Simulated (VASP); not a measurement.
# What goes wrong when SrBi3 is relaxed with a bad input

Some relaxations of SrBi3 get a fault in the input on purpose. Which of them show, and how? The starting structure is a computed structure from the Materials Project. The first relaxation on each setting starts from this cell expanded by 3 % in volume.

Program: VASP 6.6.1. Level of theory: Kohn-Sham DFT with plane waves and PAW; PBEsol. Results are calculated unless marked as measured.

**1. Set-up**

Symmetry: Pm-3m, No. 221, cubic system. The conventional cell has a = 5.052 Å, b = 5.052 Å, c = 5.052 Å, α = 90.00°, β = 90.00°, γ = 90.00°. Nearest to Bi lie 8 Bi at 3.57 Å and 4 Sr at 3.57 Å. Sr has 12 Bi at 3.57 Å nearest. Farther neighbours are not listed.

**2. Reference relaxation**

This run starts from the cell of an earlier relaxation, which isn't shown; the restart sets up the plane waves anew.

INCAR

```
SYSTEM = SrBi3
PREC = Accurate
ENCUT = 450
EDIFF = 1E-06
NELM = 100
ISMEAR = 1
SIGMA = 0.15
LREAL = .FALSE.
ALGO = Normal
GGA = PS
NBANDS = 34
LORBIT = 11
LWAVE = .FALSE.
LCHARG = .FALSE.
KPAR = 8
IBRION = 2
NSW = 50
ISIF = 3
EDIFFG = -0.006
```

POSCAR

```
SrBi3
1.0
    4.9878879975      0.0000000000      0.0000000000
    0.0000000000      4.9878879975      0.0000000000
    0.0000000000      0.0000000000      4.9878879975
Bi Sr
3 1
Direct
    0.0000000000      0.5000000000      0.5000000000
    0.5000000000      0.0000000000      0.5000000000
    0.5000000000      0.5000000000      0.0000000000
    0.0000000000      0.0000000000      0.0000000000
```

KPOINTS

```
Automatic mesh
0
Gamma
8 8 8
0 0 0
```

The projector-augmented-wave data sets are Bi_d and Sr_sv (PBE family, release 64).

Started as:

```sh
$ mpirun -np 8 vasp_std
```

What it wrote:

```text
[banner, memory and clock lines left out]
running    8 mpi-ranks, on    1 nodes
 distrk:  each k-point on    1 cores,    8 groups
 distr:  one band on    1 cores,    1 groups

 POSCAR found type information on POSCAR BiSr
 POSCAR found :  2 types and       4 ions
|                                                                             |
|           W    W    AA    RRRRR   N    N  II  N    N   GGGG   !!!           |
|           W    W   A  A   R    R  NN   N  II  NN   N  G    G  !!!           |
|           W    W  A    A  R    R  N N  N  II  N N  N  G       !!!           |
|           W WW W  AAAAAA  RRRRR   N  N N  II  N  N N  G  GGG   !            |
|           WW  WW  A    A  R   R   N   NN  II  N   NN  G    G                |
|           W    W  A    A  R    R  N    N  II  N    N   GGGG   !!!           |
|                                                                             |
|     For optimal performance we recommend to set                             |
|       NCORE = 2 up to number-of-cores-per-socket                            |
|     NCORE specifies how many cores store one orbital (NPAR=cpu/NCORE).      |
|     This setting can greatly improve the performance of VASP for DFT.       |
|     The default, NCORE=1 might be grossly inefficient on modern             |
|     multi-core architectures or massively parallel machines. Do your        |
|     Unfortunately you need to use the default for GW and RPA                |
|     calculations (for HF NCORE is supported but not extensively tested      |
|     yet).                                                                   |
|                                                                             |

|                                                                             |
|               ----> ADVICE to this user running VASP <----                  |
|                                                                             |
|     You enforced a specific xc type in the INCAR file but a different       |
|     [... a line on the potential file left out ...]
|     I HOPE YOU KNOW WHAT YOU ARE DOING!                                     |
|                                                                             |

 LDA part: xc-table for (Slater+PW92), standard interpolation
 POSCAR, INCAR and KPOINTS ok, starting setup
 FFT: planning ... GRIDC
 FFT: planning ... GRID_SOFT
 FFT: planning ... GRID
 WAVECAR not read
 entering main loop
       N       E                     dE             d eps       ncg     rms          rms(c)
DAV:   1     0.601202307190E+03    0.60120E+03   -0.26289E+04  2380   0.173E+03
DAV:   2     0.476715108224E+02   -0.55353E+03   -0.54486E+03  2396   0.486E+02
DAV:   3    -0.137295656800E+02   -0.61401E+02   -0.60655E+02  2890   0.181E+02
DAV:   4    -0.166914812949E+02   -0.29619E+01   -0.29537E+01  3552   0.387E+01
DAV:   5    -0.168430149754E+02   -0.15153E+00   -0.15144E+00  3824   0.666E+00    0.183E+01
DAV:   6    -0.167338490442E+02    0.10917E+00   -0.23156E-01  2902   0.359E+00    0.954E+00
DAV:   7    -0.167169491167E+02    0.16900E-01   -0.16547E-01  2944   0.280E+00    0.749E-01
DAV:   8    -0.167149418712E+02    0.20072E-02   -0.37392E-02  3340   0.141E+00    0.149E-01
DAV:   9    -0.167149556269E+02   -0.13756E-04   -0.20213E-03  3626   0.274E-01    0.928E-02
DAV:  10    -0.167149274317E+02    0.28195E-04   -0.23650E-04  3000   0.790E-02    0.423E-02
DAV:  11    -0.167149342482E+02   -0.68165E-05   -0.32757E-05  3416   0.506E-02    0.114E-02
DAV:  12    -0.167149339341E+02    0.31408E-06   -0.24830E-06  2248   0.117E-02
   1 F= -.16714934E+02 E0= -.16714005E+02  d E =-.167149E+02
 curvature:   0.00 expect dE= 0.000E+00 dE for cont linesearch  0.000E+00
 trial: gam= 0.00000 g(F)=  0.000E+00 g(S)=  0.456E-04 ort = 0.000E+00 (trialstep = 0.100E+01)
 search vector abs. value=  0.456E-04
 bond charge predicted
       N       E                     dE             d eps       ncg     rms          rms(c)
DAV:   1    -0.167159278486E+02   -0.99360E-03   -0.28350E-02  2810   0.188E+00    0.172E-01
DAV:   2    -0.167151033164E+02    0.82453E-03   -0.17455E-03  3088   0.459E-01    0.714E-02
DAV:   3    -0.167149295363E+02    0.17378E-03   -0.72006E-04  3352   0.282E-01    0.334E-02
DAV:   4    -0.167149308073E+02   -0.12710E-05   -0.38446E-05  3468   0.347E-02    0.248E-02
DAV:   5    -0.167149309741E+02   -0.16676E-06   -0.80500E-06  3732   0.235E-02
   2 F= -.16714931E+02 E0= -.16714000E+02  d E =0.296002E-05
 trial-energy change:    0.000003  1 .order   -0.000001   -0.000046    0.000044
 step:   0.5115(harm=  0.5115)  dis= 0.00000  next Energy=   -16.714946 (dE=-0.117E-04)
 bond charge predicted
       N       E                     dE             d eps       ncg     rms          rms(c)
DAV:   1    -0.167151714120E+02   -0.24060E-03   -0.65651E-03  2794   0.905E-01    0.834E-02
DAV:   2    -0.167149745122E+02    0.19690E-03   -0.41540E-04  3136   0.223E-01    0.346E-02
DAV:   3    -0.167149342723E+02    0.40240E-04   -0.16768E-04  3384   0.136E-01    0.159E-02
DAV:   4    -0.167149361106E+02   -0.18382E-05   -0.88739E-06  3120   0.163E-02    0.120E-02
DAV:   5    -0.167149380616E+02   -0.19511E-05   -0.16312E-06  2052   0.126E-02    0.422E-03
DAV:   6    -0.167149388820E+02   -0.82032E-06   -0.75448E-07  1458   0.865E-03
   3 F= -.16714939E+02 E0= -.16714009E+02  d E =-.494788E-05
 curvature:  -0.26 expect dE=-0.324E-06 dE for cont linesearch -0.324E-06
 trial: gam= 0.00000 g(F)=  0.316E-62 g(S)=  0.127E-05 ort =-0.760E-05 (trialstep = 0.902E+00)
 search vector abs. value=  0.127E-05
 reached required accuracy - stopping structural energy minimisation
```

Elapsed: 22 s, on 8 MPI ranks of Intel Xeon 6975P-C (Granite Rapids), shared host; peak memory 2.3 GiB; 2.3 min of CPU time.

The logs omit lines about the potential files and the build; timing stands in the text.

Parts of OUTCAR (step 2):

```text
ion  position               nearest neighbor table
   1  0.000  0.500  0.500-   2 3.53   3 3.53   4 3.53   3 3.53   4 3.53   2 3.53   4 3.53   4 3.53
                             2 3.53   3 3.53   3 3.53   2 3.53
   2  0.500  0.000  0.500-   1 3.53   3 3.53   4 3.53   3 3.53   4 3.53   1 3.53   3 3.53   3 3.53
                             1 3.53   4 3.53   4 3.53   1 3.53
   3  0.500  0.500  0.000-   1 3.53   2 3.53   4 3.53   1 3.53   2 3.53   2 3.53   4 3.53   2 3.53
                             1 3.53   4 3.53   1 3.53   4 3.53
   4  0.000  0.000  0.000-   1 3.53   2 3.53   3 3.53   1 3.53   2 3.53   1 3.53   3 3.53   1 3.53
                             2 3.53   3 3.53   2 3.53   3 3.53

  LATTYP: Found a simple cubic cell.
 ALAT       =     4.9878879975

 Subroutine GETGRP returns: Found 48 space group operations
 (whereof 48 operations were pure point group operations)

The static configuration has the point symmetry O_h .

 Found     35 irreducible k-points:

   k-points           NKPTS =     35   k-points in BZ     NKDIM =     35   number of bands    NBANDS=     34

   dimension x,y,z NGX =    36 NGY =   36 NGZ =   36
   dimension x,y,z NGXF=    72 NGYF=   72 NGZF=   72

   ENCUT  =  450.0 eV  33.07 Ry    5.75 a.u.   8.63  8.63  8.63*2*pi/ulx,y,z

   NELECT =      55.0000    total number of electrons

 k-points in reciprocal lattice and weights: Automatic mesh
   0.00000000  0.00000000  0.00000000       0.002
   0.12500000  0.00000000  0.00000000       0.012
   0.25000000  0.00000000  0.00000000       0.012
   0.37500000  0.00000000  0.00000000       0.012
   0.50000000  0.00000000  0.00000000       0.006
   0.12500000  0.12500000  0.00000000       0.023
   0.25000000  0.12500000  0.00000000       0.047
   0.37500000  0.12500000  0.00000000       0.047
   0.50000000  0.12500000  0.00000000       0.023
[...]
0.50000000  0.50000000  0.37500000       0.012
   0.50000000  0.50000000  0.50000000       0.002

 average (electrostatic) potential at core
       1-103.8686       2-103.8686       3-103.8686       4 -34.5606

 E-fermi :   6.6425

 k-point     1 :       0.0000    0.0000    0.0000
  band No.  band energies     occupation
    ...
     21      -2.8099      2.00000
     22      -2.8099      2.00000
     23       3.2096      2.00000
     24       3.2096      2.00000
     25       3.2096      2.00000
     26       7.1459     -0.00002
     27       7.1459     -0.00002
     28       7.1459     -0.00002
     29       8.1713     -0.00000
     30       8.7629     -0.00000
    ...

 k-point     2 :       0.1250    0.0000    0.0000
  band No.  band energies     occupation
    ...
     22      -2.7932      2.00000
     23       3.2701      2.00000
     24       3.2701      2.00000
     25       3.3674      2.00000
     26       6.5152      2.00274
     27       6.8437     -0.06733
     28       6.8437     -0.06733
     29       8.3723     -0.00000
     30       8.6919     -0.00000
     31       9.3308     -0.00000
    ...

 k-point     3 :       0.2500    0.0000    0.0000
  band No.  band energies     occupation
    ...
     24       3.4329      2.00000
     25       3.7926      2.00000
     26       5.6909      2.00000
     27       6.3035      2.00634
     28       6.3035      2.00634
     29       7.6637     -0.00000
     30       8.9682     -0.00000
     31       8.9682     -0.00000
     32       9.3642     -0.00000
     33       9.4720     -0.00000
    ...

  Total       -0.0059164     -0.0059164     -0.0059164      0.0000000      0.0000000     -0.0000000
  in kB       -0.0763360     -0.0763360     -0.0763360      0.0000000      0.0000000     -0.0000000
  external PRESSURE =      -0.0763360 kB  Pullay stress =       0.0000000 kB

  energy-cutoff  :      450.00
  volume of cell :      124.18
      direct lattice vectors                 reciprocal lattice vectors
     4.988979919 -0.000000000  0.000000000     0.200441777  0.000000000 -0.000000000
    -0.000000000  4.988979919 -0.000000000     0.000000000  0.200441777  0.000000000
     0.000000000 -0.000000000  4.988979919    -0.000000000  0.000000000  0.200441777

 POSITION                                       TOTAL-FORCE (eV/Angst)
 -----------------------------------------------------------------------------------
     -0.00000      2.49449      2.49449        -0.000000      0.000000      0.000000
      2.49449     -0.00000      2.49449         0.000000     -0.000000      0.000000
      2.49449      2.49449      0.00000         0.000000      0.000000      0.000000
      0.00000      0.00000      0.00000         0.000000      0.000000      0.000000
 -----------------------------------------------------------------------------------
    total drift:                                0.000000      0.000000      0.000000

  FREE ENERGIE OF THE ION-ELECTRON SYSTEM (eV)
  ---------------------------------------------------
  free  energy   TOTEN  =       -16.7149388820 eV

  energy  without entropy=      -16.7121485145  energy(sigma->0) =      -16.71400876

 reached required accuracy - stopping structural energy minimisation

 total charge
# of ion       s       p       d       tot
------------------------------------------
    1        1.526   1.364   9.909  12.800
    2        1.526   1.364   9.909  12.800
    3        1.526   1.364   9.909  12.800
    4        2.012   5.730   0.257   7.999
--------------------------------------------------
tot          6.591   9.822  29.984  46.397

[... 3 further parts left out ...]
```

CONTCAR:

```
SrBi3
   1.00000000000000
     4.9889799188474395   -0.0000000000000000    0.0000000000000000
    -0.0000000000000000    4.9889799188474395   -0.0000000000000000
     0.0000000000000000   -0.0000000000000000    4.9889799188474395
  Bi              Sr
     3     1
Direct
     0.0000000000000000    0.5000000000000000    0.5000000000000000
     0.5000000000000000    0.0000000000000000    0.5000000000000000
     0.5000000000000000    0.5000000000000000    0.0000000000000000
     0.0000000000000000    0.0000000000000000    0.0000000000000000
```

This run has no spin polarisation. Its electron count is odd, so without a moment it is a metal by construction. The PAW data sets were made with PBE, which is usual practice but a small mismatch for other functionals. The run keeps the 48 symmetry operations of its start, so it cannot find a distortion of lower symmetry.

The reference relaxation ends at 31.044 Å³ an atom.

**3. Relaxation with a k mesh far too coarse**

A slip made on purpose: a k mesh far too coarse. Against step 2 the input has a 2×2×2 mesh (also changed: NELM, NCORE and KPAR).

Edit INCAR of step 2 so:

```diff
@@ -4,3 +4,3 @@
 EDIFF = 1E-06
-NELM = 100
+NELM = 60
 ISMEAR = 1
@@ -14,3 +14,3 @@
 LCHARG = .FALSE.
-KPAR = 8
+NCORE = 8
 IBRION = 2
```

POSCAR

```
SrBi3
1.0
    5.1022442944      0.0000000000      0.0000000000
    0.0000000000      5.1022442944      0.0000000000
    0.0000000000      0.0000000000      5.1022442944
Bi Sr
3 1
Direct
    0.0000000000      0.5000000000      0.5000000000
    0.5000000000      0.0000000000      0.5000000000
    0.5000000000      0.5000000000      0.0000000000
    0.0000000000      0.0000000000      0.0000000000
```

KPOINTS

```
Automatic mesh
0
Gamma
2 2 2
0 0 0
```

Started as:

```sh
$ mpirun -np 8 vasp_std
```

What it wrote:

```text
[banner, memory and clock lines left out]
running    8 mpi-ranks, on    1 nodes
[...]
[... a notice as in an earlier step ...]

 [... a notice as in an earlier step ...]

 LDA part: xc-table for (Slater+PW92), standard interpolation
 POSCAR, INCAR and KPOINTS ok, starting setup
[...]
entering main loop
       N       E                     dE             d eps       ncg     rms          rms(c)
DAV:   1     0.579043386385E+03    0.57904E+03   -0.26090E+04   272   0.168E+03
DAV:   2     0.442762212702E+02   -0.53477E+03   -0.52716E+03   288   0.465E+02
DAV:   3    -0.136599237698E+02   -0.57936E+02   -0.56280E+02   314   0.173E+02
DAV:   4    -0.164249207164E+02   -0.27650E+01   -0.27599E+01   402   0.374E+01
[...]
DAV:  10    -0.163232376326E+02   -0.22901E-04   -0.12659E-04   420   0.698E-02    0.418E-02
DAV:  11    -0.163232441871E+02   -0.65545E-05   -0.17358E-05   348   0.326E-02    0.264E-02
DAV:  12    -0.163232444024E+02   -0.21529E-06   -0.18195E-06   244   0.114E-02
[...]
2 F= -.16382336E+02 E0= -.16374163E+02  d E =-.590917E-01
 trial-energy change:   -0.059092  1 .order   -0.055921   -0.139309    0.027466
 step:   0.8499(harm=  0.8353)  dis= 0.00000  next Energy=   -16.384387 (dE=-0.611E-01)
[...]
N       E                     dE             d eps       ncg     rms          rms(c)
DAV:   1    -0.164553820607E+02   -0.73046E-01   -0.20449E+00   308   0.162E+01    0.144E+00
DAV:   2    -0.163967237482E+02    0.58658E-01   -0.12450E-01   360   0.388E+00    0.609E-01
DAV:   3    -0.163840547690E+02    0.12669E-01   -0.52547E-02   380   0.238E+00    0.297E-01
DAV:   4    -0.163842620728E+02   -0.20730E-03   -0.25331E-03   374   0.271E-01    0.263E-01
DAV:   5    -0.163845069674E+02   -0.24489E-03   -0.11346E-03   428   0.276E-01    0.807E-02
DAV:   6    -0.163844421025E+02    0.64865E-04   -0.22217E-04   340   0.162E-01    0.321E-02
DAV:   7    -0.163844372541E+02    0.48484E-05   -0.40488E-05   324   0.423E-02    0.163E-02
DAV:   8    -0.163844357327E+02    0.15214E-05   -0.63998E-06   308   0.179E-02    0.141E-03
DAV:   9    -0.163844358185E+02   -0.85748E-07   -0.25855E-07   170   0.343E-03
   3 F= -.16384436E+02 E0= -.16375797E+02  d E =-.611914E-01
[...]
reached required accuracy - stopping structural energy minimisation
```

It took 3 s on 8 MPI ranks; peak memory 0.87 GiB.

From OUTCAR (step 3):

```text
  Total        0.0064636      0.0064636      0.0064636      0.0000000     -0.0000000     -0.0000000
  in kB        0.0828657      0.0828657      0.0828657      0.0000000     -0.0000000     -0.0000000
  external PRESSURE =       0.0828657 kB  Pullay stress =       0.0000000 kB

 POSITION                                       TOTAL-FORCE (eV/Angst)
 -----------------------------------------------------------------------------------
      0.00000      2.49981      2.49981         0.000000      0.000000      0.000000
      2.49981      0.00000      2.49981        -0.000000      0.000000      0.000000
      2.49981      2.49981     -0.00000        -0.000000     -0.000000      0.000000
      0.00000      0.00000      0.00000        -0.000000     -0.000000      0.000000
 -----------------------------------------------------------------------------------
    total drift:                                0.000000      0.000000      0.000000

  FREE ENERGIE OF THE ION-ELECTRON SYSTEM (eV)
  ---------------------------------------------------
  free  energy   TOTEN  =       -16.3844358185 eV

  energy  without entropy=      -16.3585191061  energy(sigma->0) =      -16.37579691

[... 1 part as in an earlier step ...]

[... 3 further parts left out ...]
[key lines of the parts left out:]
E-fermi :   5.7131
```

With a k mesh far too coarse the cell ends at 31.243 Å³ an atom, +0.64 % from the reference.

(Continued in part 2 of 2.)

[Lines on the potential files, build, host, timing and source positions are cut from VASP's logs without a mark.]

[Logs are printed without paths, hosts, clocks, repeated set-up lines and the standing remarks that a program may print on its own settings, such as how far it seeks lower states.]

[Hosts, paths, dates, database ids (printed as entryN), source tags and the programs' standing remarks are cut or masked in the printed files.]
